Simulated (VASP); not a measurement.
# K2RbScCl6 (Fm-3m) in VASP: single point with PBEsol

Aim: the single point of K2RbScCl6 with PBEsol.

Everything below comes from runs of VASP 6.6.1. Logs are shortened: lines on timing, memory, paths and dates and some standing lists are left out, and cuts for length are marked.

### 1 Starting point

It takes space group Fm-3m (No. 225, cubic). Conventional cell: a = 10.951 Å, b = 10.951 Å, c = 10.951 Å, α = 90.00°, β = 90.00°, γ = 90.00°. K (site symmetry -43m) is surrounded by 12 Cl at 3.88 Å. Around Rb (site symmetry m-3m) lie 6 Cl at 3.02 Å. Sc (site symmetry m-3m) is surrounded by 6 Cl at 2.46 Å. Cl (site symmetry 4mm) is surrounded by 1 Sc at 2.46 Å.

The cell comes from a database or a generator and needn't be the stable form of this composition.

### 2 Single point, PBEsol

INCAR

```
PREC     = Accurate       # precision mode
ENCUT    = 520            # plane-wave cutoff, eV
EDIFF    = 1E-6           # SCF threshold, eV
ISMEAR   = 0              # smearing method
SIGMA    = 0.05           # smearing width, eV
LREAL    = F              # projectors in reciprocal space
LASPH    = T              # aspherical terms in the spheres
NELM     = 60             # most SCF steps
ALGO     = Normal         # electronic algorithm
ISIF     = 2              # what is computed and relaxed
LWAVE    = F              # write WAVECAR
LCHARG   = T              # write CHGCAR
GGA      = PS             # functional
LELF     = T              # ELF
LVHAR    = T            
NBANDS   = 51             # bands
```

KPOINTS

```
Automatic mesh
0
Gamma
  4 4 4
```

POSCAR

```
K2RbScCl6
1.0
    0.0000000000      5.4753322230      5.4753322230
    5.4753322230      0.0000000000      5.4753322230
    5.4753322230      5.4753322230      0.0000000000
K Rb Sc Cl
2 1 1 6
Direct
    0.7500000000      0.7500000000      0.7500000000
    0.2500000000      0.2500000000      0.2500000000
    0.5000000000      0.5000000000      0.5000000000
    0.0000000000      0.0000000000      0.0000000000
    0.7753815615      0.2246184385      0.2246184385
    0.2246184385      0.2246184385      0.7753815615
    0.2246184385      0.7753815615      0.7753815615
    0.2246184385      0.7753815615      0.2246184385
    0.7753815615      0.2246184385      0.7753815615
    0.7753815615      0.7753815615      0.2246184385
```

Potentials or basis: VASP PAW PBE potentials, release 64 (K_sv, Rb_sv, Sc_sv, Cl).

Launch:

```
> cat potpaw_PBE.64/K_sv/POTCAR potpaw_PBE.64/Rb_sv/POTCAR potpaw_PBE.64/Sc_sv/POTCAR potpaw_PBE.64/Cl/POTCAR > POTCAR
> mpirun -np 1 vasp_std > vasp.out
```

OUTCAR:

```text
PREC = Accurate
   ENCUT = 520
   EDIFF = 1E-6
   ISMEAR = 0
   LREAL = F
   LASPH = T
   NELM = 60
   ISIF = 2
   GGA = PS

 ion  position               nearest neighbor table
   1  0.750  0.750  0.750-   3 4.74   3 4.74   3 4.74   3 4.74
   2  0.250  0.250  0.250-   3 4.74   3 4.74   3 4.74   3 4.74
   3  0.500  0.500  0.500-   5 3.02   6 3.02   7 3.02   8 3.02   9 3.02  10 3.02   2 4.74   2 4.74
                             1 4.74   2 4.74   2 4.74   1 4.74   1 4.74   1 4.74
   4  0.000  0.000  0.000-   5 2.46   6 2.46   7 2.46   8 2.46   9 2.46  10 2.46
   5  0.775  0.225  0.225-   4 2.46   3 3.02
   6  0.225  0.225  0.775-   4 2.46   3 3.02
   7  0.225  0.775  0.775-   4 2.46   3 3.02
   8  0.225  0.775  0.225-   4 2.46   3 3.02
   9  0.775  0.225  0.775-   4 2.46   3 3.02
  10  0.775  0.775  0.225-   4 2.46   3 3.02

  LATTYP: Found a face centered cubic cell.
 ALAT       =    10.9506644460

  Lattice vectors:

 A1 = (   0.0000000000,   5.4753322230,   5.4753322230)
 A2 = (   5.4753322230,   0.0000000000,   5.4753322230)
 A3 = (   5.4753322230,   5.4753322230,   0.0000000000)

Analysis of symmetry for initial positions (statically):
=====================================================================
 Subroutine PRICEL returns:
 Original cell was already a primitive cell.

 Routine SETGRP: Setting up the symmetry group for a
 face centered cubic supercell.

 Subroutine GETGRP returns: Found 48 space group operations
 (whereof 48 operations were pure point group operations)
 out of a pool of 48 trial point group operations.

The static configuration has the point symmetry O_h .

Analysis of symmetry for dynamics (positions and initial velocities):
=====================================================================
 Subroutine PRICEL returns:
 Original cell was already a primitive cell.

 Routine SETGRP: Setting up the symmetry group for a
 face centered cubic supercell.

 Subroutine GETGRP returns: Found 48 space group operations
 (whereof 48 operations were pure point group operations)
 out of a pool of 48 trial point group operations.

The dynamic configuration has the point symmetry O_h .

 Subroutine INISYM returns: Found 48 space group operations
 (whereof 48 operations are pure point group operations),
 and found     1 'primitive' translations

----------------------------------------------------------------------------------------

                                     Primitive cell

  volume of cell :     328.2928

  direct lattice vectors                    reciprocal lattice vectors
     0.000000000  5.475332223  5.475332223    -0.091318660  0.091318660  0.091318660
     5.475332223  0.000000000  5.475332223     0.091318660 -0.091318660  0.091318660
     5.475332223  5.475332223  0.000000000     0.091318660  0.091318660 -0.091318660

  length of vectors
     7.743289088  7.743289088  7.743289088     0.158168558  0.158168558  0.158168558

  position of ions in fractional coordinates (direct lattice)
     0.750000000  0.750000000  0.750000000
     0.250000000  0.250000000  0.250000000
     0.500000000  0.500000000  0.500000000
     0.000000000  0.000000000  0.000000000
     0.775381561  0.224618439  0.224618439
     0.224618439  0.224618439  0.775381561
     0.224618439  0.775381561  0.775381561
     0.224618439  0.775381561  0.224618439
     0.775381561  0.224618439  0.775381561
     0.775381561  0.775381561  0.224618439

  ion indices of the primitive-cell ions
   primitive index   ion index
                 1           1
                 2           2
                 3           3
                 4           4
                 5           5
                 6           6
                 7           7
                 8           8
                 9           9
                10          10

----------------------------------------------------------------------------------------

 KPOINTS: Automatic mesh

Automatic generation of k-mesh.
 Grid dimensions read from file:
 generate k-points for:    4    4    4

 Generating k-lattice:

  Cartesian coordinates                     Fractional coordinates (reciprocal lattice)
    -0.022829665  0.022829665  0.022829665     0.250000000  0.000000000  0.000000000
     0.022829665 -0.022829665  0.022829665     0.000000000  0.250000000  0.000000000
     0.022829665  0.022829665 -0.022829665     0.000000000  0.000000000  0.250000000

  Length of vectors
     0.039542140  0.039542140  0.039542140

  Shift w.r.t. Gamma in fractional coordinates (k-lattice)
     0.000000000  0.000000000  0.000000000

 Subroutine IBZKPT returns following result:
 ===========================================

 Found      8 irreducible k-points:

 Following reciprocal coordinates:
            Coordinates               Weight
  0.000000  0.000000  0.000000      1.000000
  0.250000  0.000000  0.000000      8.000000
  0.500000  0.000000  0.000000      4.000000
  0.250000  0.250000  0.000000      6.000000
  0.500000  0.250000  0.000000     24.000000
 -0.250000  0.250000  0.000000     12.000000
  0.500000  0.500000  0.000000      3.000000
 -0.250000  0.500000  0.250000      6.000000
   k-points           NKPTS =      8   k-points in BZ     NKDIM =      8   number of bands    NBANDS=     51
   number of dos      NEDOS =    301   number of ions     NIONS =     10
   total plane-waves  NPLWV = 216000
   dimension x,y,z NGX =    60 NGY =   60 NGZ =   60
   dimension x,y,z NGXF=   120 NGYF=  120 NGZF=  120
   ions per type =               2   1   1   6
   NGX,Y,Z   is equivalent  to a cutoff of  12.88, 12.88, 12.88 a.u.
   NGXF,Y,Z  is equivalent  to a cutoff of  25.76, 25.76, 25.76 a.u.
 SYSTEM =  unknown system
   PREC   = accura    normal or accurate (medium, high low for compatibility)
   ISTART =      0    job   : 0-new  1-cont  2-samecut
   ICHARG =      2    charge: 1-file 2-atom 10-const
   ISPIN  =      1    spin polarized calculation?
   LNONCOLLINEAR =      F non collinear calculations
   LSORBIT =      F    spin-orbit coupling
   LASPH  =      T    aspherical Exc in radial PAW
   ENCUT  =  520.0 eV  38.22 Ry    6.18 a.u.  14.40 14.40 14.40*2*pi/ulx,y,z
   NELM   =     60;   NELMIN=  2; NELMDL= -5     # of ELM steps
   EDIFF  = 0.1E-05   stopping-criterion for ELM
   LREAL  =      F    real-space projection
   EDIFFG = 0.1E-04   stopping-criterion for IOM
   NSW    =      0    number of steps for IOM
   IBRION =     -1    ionic relax: 0-MD 1-quasi-New 2-CG
   NFREE  =      0    steps in history (QN), initial steepest desc. (CG)
   ISIF   =      2    stress and relaxation
   ISYM   =      2    0-nonsym 1-usesym 2-fastsym
   POTIM  = 0.5000    time-step for ionic-motion
   TEBEG  =    0.0;   TEEND  =   0.0 temperature during run
   PSTRESS=    0.0 pullay stress
   NELECT =      80.0000    total number of electrons
   NUPDOWN=      -1.0000    fix difference up-down
   EMIN   =  10.00;   EMAX   =-10.00  energy-range for DOS
   EFERMI =   0.00;   METHOD = LEGACY
   ISMEAR =     0;   SIGMA  =   0.05  broadening in eV -4-tet -1-fermi 0-gaus
   EFERMI_NEDOS =   21; number of points for ismear=-14 and -15
   IALGO  =     38    algorithm
   IMIX   =      4    mixing-type and parameters
     AMIX     =   0.40;   BMIX     =  1.00
     AMIX_MAG =   1.60;   BMIX_MAG =  1.00
  volume/ion in A,a.u.               =      32.83       221.54
  Fermi-wavevector in a.u.,A,eV,Ry     =   1.022550  1.932338 14.226354  1.045608
  Thomas-Fermi vector in A             =   2.156235
   LORBIT       =      0    0 simple, 1 ext, 2 COOP (PROOUT), +10 PAW based schemes
   GGA     = PS    functional components
   LHFCALC =     F    Hartree Fock is set to
   AEXX    =    0.0000 exact exchange contribution
   IVDW    =     0    specifies the selected vdW correction
   LEPSILON=     F    determine dielectric tensor
   LRPA    =     F    only Hartree local field effects (RPA)
 non-spin polarized calculation
 Gauss-broadening in eV      SIGMA  =   0.05
  energy-cutoff  :      520.00
  volume of cell :      328.29
 maximum number of plane-waves:      8904
 NGX is ok and might be reduce to    60
   NGX = 29   NGY = 29   NGZ = 29

 number of electron      80.0000006 magnetization

 Free energy of the ion-electron system (eV)
  ---------------------------------------------------
  ext. energy  EPLUGINS =         0.00000000
  ---------------------------------------------------
  free energy    TOTEN  =       -41.62241980 eV

  energy without entropy =      -41.62241980  energy(sigma->0) =      -41.62241980

 E-fermi :  -1.0680     XC(G=0):  -7.5014

 val. band max:       -1.3783949774   @ k =   0.0000   0.0000   0.0000
 cond. band min:       2.7517464435   @ k =   0.5000   0.5000   0.0000
 fundamental gap:      4.1301414209
 Fermi energy:        -1.0680271939

 k-point     1 :       0.0000    0.0000    0.0000
  band No.  band energies     occupation
      1     -49.0025      2.00000
      2     -29.8912      2.00000
      3     -29.8908      2.00000
      4     -27.7323      2.00000
      5     -27.7323      2.00000
      6     -27.7323      2.00000
[... 43 lines left out ...]
     50       6.0332      0.00000
     51       6.0360      0.00000

 k-point     2 :       0.2500    0.0000    0.0000
  band No.  band energies     occupation
      1     -49.0026      2.00000
      2     -29.8911      2.00000
      3     -29.8909      2.00000
      4     -27.7323      2.00000
      5     -27.7323      2.00000
      6     -27.7323      2.00000
[... 43 lines left out ...]
     50       5.8547      0.00000
     51       6.2512      0.00000

 k-point     3 :       0.5000    0.0000    0.0000
  band No.  band energies     occupation
      1     -49.0026      2.00000
      2     -29.8910      2.00000
      3     -29.8910      2.00000
      4     -27.7323      2.00000
      5     -27.7323      2.00000
      6     -27.7323      2.00000
[... 259 lines left out ...]
     50       6.3659      0.00000
     51       6.4826      0.00000

 k-point     8 :      -0.2500    0.5000    0.2500
  band No.  band energies     occupation
      1     -49.0026      2.00000
      2     -29.8910      2.00000
      3     -29.8910      2.00000
      4     -27.7323      2.00000
      5     -27.7323      2.00000
      6     -27.7323      2.00000
[... 43 lines left out ...]
     50       6.4359      0.00000
     51       6.4377      0.00000

------------------------ aborting loop because EDIFF is reached ----------------------------------------

  FORCE on cell =-STRESS in cart. coord.  units (eV):
  Direction    XX          YY          ZZ          XY          YZ          ZX
  --------------------------------------------------------------------------------------
  -------------------------------------------------------------------------------------
  Total        0.0816587      0.0816587      0.0816587     -0.0000000      0.0000000     -0.0000000
  in kB        0.3985216      0.3985216      0.3985216     -0.0000000      0.0000000     -0.0000000
  external PRESSURE =       0.3985216 kB  Pullay stress =       0.0000000 kB

 VOLUME and BASIS-vectors are now :
 -----------------------------------------------------------------------------
  energy-cutoff  :      520.00
  volume of cell :      328.29
      direct lattice vectors                 reciprocal lattice vectors
     0.000000000  5.475332223  5.475332223    -0.091318660  0.091318660  0.091318660
     5.475332223  0.000000000  5.475332223     0.091318660 -0.091318660  0.091318660
     5.475332223  5.475332223  0.000000000     0.091318660  0.091318660 -0.091318660

 POSITION                                       TOTAL-FORCE (eV/Angst)
 -----------------------------------------------------------------------------------
      8.21300      8.21300      8.21300        -0.000000     -0.000000     -0.000000
      2.73767      2.73767      2.73767         0.000000      0.000000      0.000000
      5.47533      5.47533      5.47533        -0.000000      0.000000     -0.000000
      0.00000      0.00000      0.00000        -0.000000     -0.000000      0.000000
      2.45972      5.47533      5.47533         0.016264      0.000000      0.000000
      5.47533      5.47533      2.45972        -0.000000      0.000000      0.016264
      8.49094      5.47533      5.47533        -0.016264      0.000000      0.000000
      5.47533      2.45972      5.47533        -0.000000      0.016264      0.000000
      5.47533      8.49094      5.47533        -0.000000     -0.016264      0.000000
      5.47533      5.47533      8.49094        -0.000000      0.000000     -0.016264
 -----------------------------------------------------------------------------------
    total drift:                                0.000000      0.000000      0.000000

  FREE ENERGIE OF THE ION-ELECTRON SYSTEM (eV)
  ---------------------------------------------------
  free  energy   TOTEN  =       -41.6224198037 eV

  energy  without entropy=      -41.6224198037  energy(sigma->0) =      -41.62241980
```

It took 6.3 min on 1 thread of AMD EPYC 7R13, shared host; peak memory 0.55 GiB.

What came out:

```yaml
Free_energy: -41.6224 eV
Pressure: 0.0 GPa
Largest_force: 0.016 eV/Å
Band_gap_on_the_k_mesh: 4.13 eV, indirect (least direct gap 4.14 eV)
```

Forces on the atoms (eV/Å):
```
K    0.000  0.000  0.000
K    0.000  0.000  0.000
Rb   0.000  0.000  0.000
Sc   0.000  0.000  0.000
Cl   0.016  0.000  0.000
Cl   0.000  0.000  0.016
Cl  -0.016  0.000  0.000
Cl   0.000  0.016  0.000
Cl   0.000 -0.016  0.000
Cl   0.000  0.000 -0.016
```

Caveat: the PAW data sets were made with another functional, which shifts forces and pressure a little. A k mesh can miss the band edges.
